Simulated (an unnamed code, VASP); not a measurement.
# HfO2 in two plane-wave programs, part 2 of 3

Aim: how closely do two programs agree when they are given the same cell, functional and k mesh? The cell is taken from a series of runs on this material, whose earlier steps may have relaxed, scaled, displaced or heated it; both programs get it as it stands.

VASP 6.6.1 and the unnamed code.

So far: The starting structure; VASP: zone-centre phonons, LDA.

## (2) VASP: zone-centre phonons, LDA (continued)

Level of this step: LDA; plane waves and PAW (Hf_pv, O) (VASP).

OUTCAR, selected parts (step 2):

```text
ion  position               nearest neighbor table
   1  0.000  0.000  0.000-   3 2.14   3 2.14   3 2.14   2 2.14   2 2.14   2 2.14   3 2.14   2 2.14

  LATTYP: Found a face centered cubic cell.
 ALAT       =     4.9512064908

 Subroutine GETGRP returns: Found 48 space group operations
 (whereof 48 operations were pure point group operations)

The static configuration has the point symmetry O_h .

 Found     29 irreducible k-points:

   k-points           NKPTS =     29   k-points in BZ     NKDIM =     29   number of bands    NBANDS=     17

   dimension x,y,z NGX =    28 NGY =   28 NGZ =   28
   dimension x,y,z NGXF=    56 NGYF=   56 NGZF=   56

   ENCUT  =  600.0 eV  44.10 Ry    6.64 a.u.   6.99  6.99  6.99*2*pi/ulx,y,z

   NELECT =      22.0000    total number of electrons

 k-points in reciprocal lattice and weights: Automatic mesh
   0.00000000  0.00000000  0.00000000       0.002
   0.12500000  0.00000000  0.00000000       0.016
   0.25000000  0.00000000  0.00000000       0.016
   0.37500000  0.00000000  0.00000000       0.016
   0.50000000  0.00000000  0.00000000       0.008
   0.12500000  0.12500000  0.00000000       0.012
   0.25000000  0.12500000  0.00000000       0.047
   0.37500000  0.12500000  0.00000000       0.047
   0.50000000  0.12500000  0.00000000       0.047
[...]
-0.37500000  0.50000000  0.12500000       0.023
  -0.25000000  0.50000000  0.25000000       0.012

 average (electrostatic) potential at core
       1 -36.6801       2 -70.0849       3 -70.0849

  Total        0.9477639      0.9477639      0.9477639      0.0000000      0.0000000      0.0000000
  in kB       50.0423410     50.0423410     50.0423410      0.0000000      0.0000000      0.0000000
  external PRESSURE =      50.0423410 kB  Pullay stress =       0.0000000 kB

  energy-cutoff  :      600.00
  volume of cell :       30.34
      direct lattice vectors                 reciprocal lattice vectors
     0.000000000  2.475603245  2.475603245    -0.201970975  0.201970975  0.201970975
     2.475603245  0.000000000  2.475603245     0.201970975 -0.201970975  0.201970975
     2.475603245  2.475603245  0.000000000     0.201970975  0.201970975 -0.201970975

 POSITION                                       TOTAL-FORCE (eV/Angst)
 -----------------------------------------------------------------------------------
      0.00000      0.00000      0.00000        -0.000000      0.000000      0.000000
      1.23780      1.23780      1.23780        -0.000000      0.000000     -0.000000
      3.71340      3.71340      3.71340         0.000000     -0.000000      0.000000
 -----------------------------------------------------------------------------------
    total drift:                                0.000000      0.000000      0.000000

 MACROSCOPIC STATIC DIELECTRIC TENSOR (including local field effects in DFT)
 ------------------------------------------------------
           5.324855     0.000000     0.000000
           0.000000     5.324855     0.000000
           0.000000    -0.000000     5.324855
 ------------------------------------------------------

 PIEZOELECTRIC TENSOR (including local field effects)  for field in x, y, z        (C/m^2)
          XX          YY          ZZ          XY          YZ          ZX
  --------------------------------------------------------------------------------
  x     0.00000     0.00000     0.00000     0.00000     0.00000     0.00000
  y     0.00000     0.00000     0.00000     0.00000     0.00000     0.00000
  z     0.00000     0.00000     0.00000     0.00000     0.00000     0.00000

 BORN EFFECTIVE CHARGES (including local field effects) (in |e|, cummulative output)
 ---------------------------------------------------------------------------------
 ion    1
    1     5.56348     0.00000     0.00000
    2     0.00000     5.56348     0.00000
    3     0.00000     0.00000     5.56348
 ion    2
    1    -2.78174     0.00000     0.00000
    2     0.00000    -2.78174     0.00000
    3     0.00000     0.00000    -2.78174
 ion    3
    1    -2.78174     0.00000     0.00000
    2     0.00000    -2.78174     0.00000
    3     0.00000     0.00000    -2.78174

 Eigenvectors and eigenvalues of the dynamical matrix
 ----------------------------------------------------

   1 f  =   18.684351 THz   117.397237 2PiTHz  623.242850 cm-1    77.272230 meV
             X         Y         Z           dx          dy          dz
      0.000000  0.000000  0.000000     0.000000   -0.000000   -0.000000
      1.237802  1.237802  1.237802     0.707107    0.000505    0.000000
      3.713405  3.713405  3.713405    -0.707107   -0.000505   -0.000000

   2 f  =   18.684351 THz   117.397237 2PiTHz  623.242850 cm-1    77.272230 meV
             X         Y         Z           dx          dy          dz
      0.000000  0.000000  0.000000     0.000000   -0.000000    0.000000
      1.237802  1.237802  1.237802     0.000000   -0.000000   -0.707107
      3.713405  3.713405  3.713405    -0.000000    0.000000    0.707107

   3 f  =   18.684351 THz   117.397237 2PiTHz  623.242850 cm-1    77.272230 meV
             X         Y         Z           dx          dy          dz
      0.000000  0.000000  0.000000     0.000000   -0.000000    0.000000
      1.237802  1.237802  1.237802    -0.000505    0.707107    0.000000
      3.713405  3.713405  3.713405     0.000505   -0.707107    0.000000

   4 f  =    8.345805 THz    52.438238 2PiTHz  278.386083 cm-1    34.515460 meV
             X         Y         Z           dx          dy          dz
      0.000000  0.000000  0.000000     0.021021    0.386531   -0.039538
      1.237802  1.237802  1.237802    -0.035188   -0.647051    0.066186
      3.713405  3.713405  3.713405    -0.035188   -0.647051    0.066186

   5 f  =    8.345805 THz    52.438238 2PiTHz  278.386083 cm-1    34.515460 meV
             X         Y         Z           dx          dy          dz
      0.000000  0.000000  0.000000    -0.335801   -0.001847   -0.196584
      1.237802  1.237802  1.237802     0.562131    0.003091    0.329081
      3.713405  3.713405  3.713405     0.562131    0.003091    0.329081

   6 f  =    8.345805 THz    52.438238 2PiTHz  278.386083 cm-1    34.515460 meV
             X         Y         Z           dx          dy          dz
      0.000000  0.000000  0.000000     0.195465   -0.044740   -0.333471
      1.237802  1.237802  1.237802    -0.327209    0.074895    0.558229
      3.713405  3.713405  3.713405    -0.327209    0.074895    0.558229

   7 f/i=    0.007154 THz     0.044952 2PiTHz    0.238642 cm-1     0.029588 meV
             X         Y         Z           dx          dy          dz
      0.000000  0.000000  0.000000     0.026561    0.920184   -0.033830
      1.237802  1.237802  1.237802     0.007933    0.274846   -0.010105
      3.713405  3.713405  3.713405     0.007933    0.274846   -0.010105

   8 f/i=    0.007154 THz     0.044952 2PiTHz    0.238642 cm-1     0.029588 meV
             X         Y         Z           dx          dy          dz
      0.000000  0.000000  0.000000    -0.005342   -0.033690   -0.920557
      1.237802  1.237802  1.237802    -0.001596   -0.010063   -0.274958
      3.713405  3.713405  3.713405    -0.001596   -0.010063   -0.274958

   9 f/i=    0.007154 THz     0.044952 2PiTHz    0.238642 cm-1     0.029588 meV
             X         Y         Z           dx          dy          dz
      0.000000  0.000000  0.000000     0.920790   -0.026739   -0.004365
      1.237802  1.237802  1.237802     0.275027   -0.007987   -0.001304
      3.713405  3.713405  3.713405     0.275027   -0.007987   -0.001304

 MACROSCOPIC STATIC DIELECTRIC TENSOR IONIC CONTRIBUTION
 ------------------------------------------------------
          23.926865     0.000000     0.000000
           0.000000    23.926865    -0.000000
           0.000000    -0.000000    23.926865
 ------------------------------------------------------

 ELASTIC MODULI CONTR FROM IONIC RELAXATION (kBar)
 Direction    XX          YY          ZZ          XY          YZ          ZX
 --------------------------------------------------------------------------------
 XX          -0.0000     -0.0000     -0.0000     -0.0000      0.0000     -0.0000
 YY          -0.0000     -0.0000     -0.0000     -0.0000     -0.0000      0.0000
 ZZ          -0.0000     -0.0000     -0.0000      0.0000     -0.0000     -0.0000
 XY          -0.0000     -0.0000      0.0000   -459.0607      0.0000      0.0000
 YZ           0.0000     -0.0000     -0.0000      0.0000   -459.0607      0.0000
 ZX          -0.0000      0.0000     -0.0000      0.0000      0.0000   -459.0607
 --------------------------------------------------------------------------------

 PIEZOELECTRIC TENSOR IONIC CONTR  for field in x, y, z        (C/m^2)
          XX          YY          ZZ          XY          YZ          ZX
  --------------------------------------------------------------------------------
  x     0.00000    -0.00000     0.00000     0.00000    -0.00000     0.00000
  y    -0.00000     0.00000     0.00000    -0.00000     0.00000    -0.00000
  z     0.00000    -0.00000     0.00000     0.00000     0.00000     0.00000
```

(Part 2 of 3 ends here.)

[Lines on the potential files, build, host, timing and source positions are cut from VASP's logs without a mark.]

[Logs are printed without paths, hosts, clocks, repeated set-up lines and the standing remarks that a program may print on its own settings, such as how far it seeks lower states.]

[Hosts, paths, dates, database ids (printed as entryN), source tags and the programs' standing remarks are cut or masked in the printed files.]

[VASP runs that did not converge can be left out without a line of their own.]
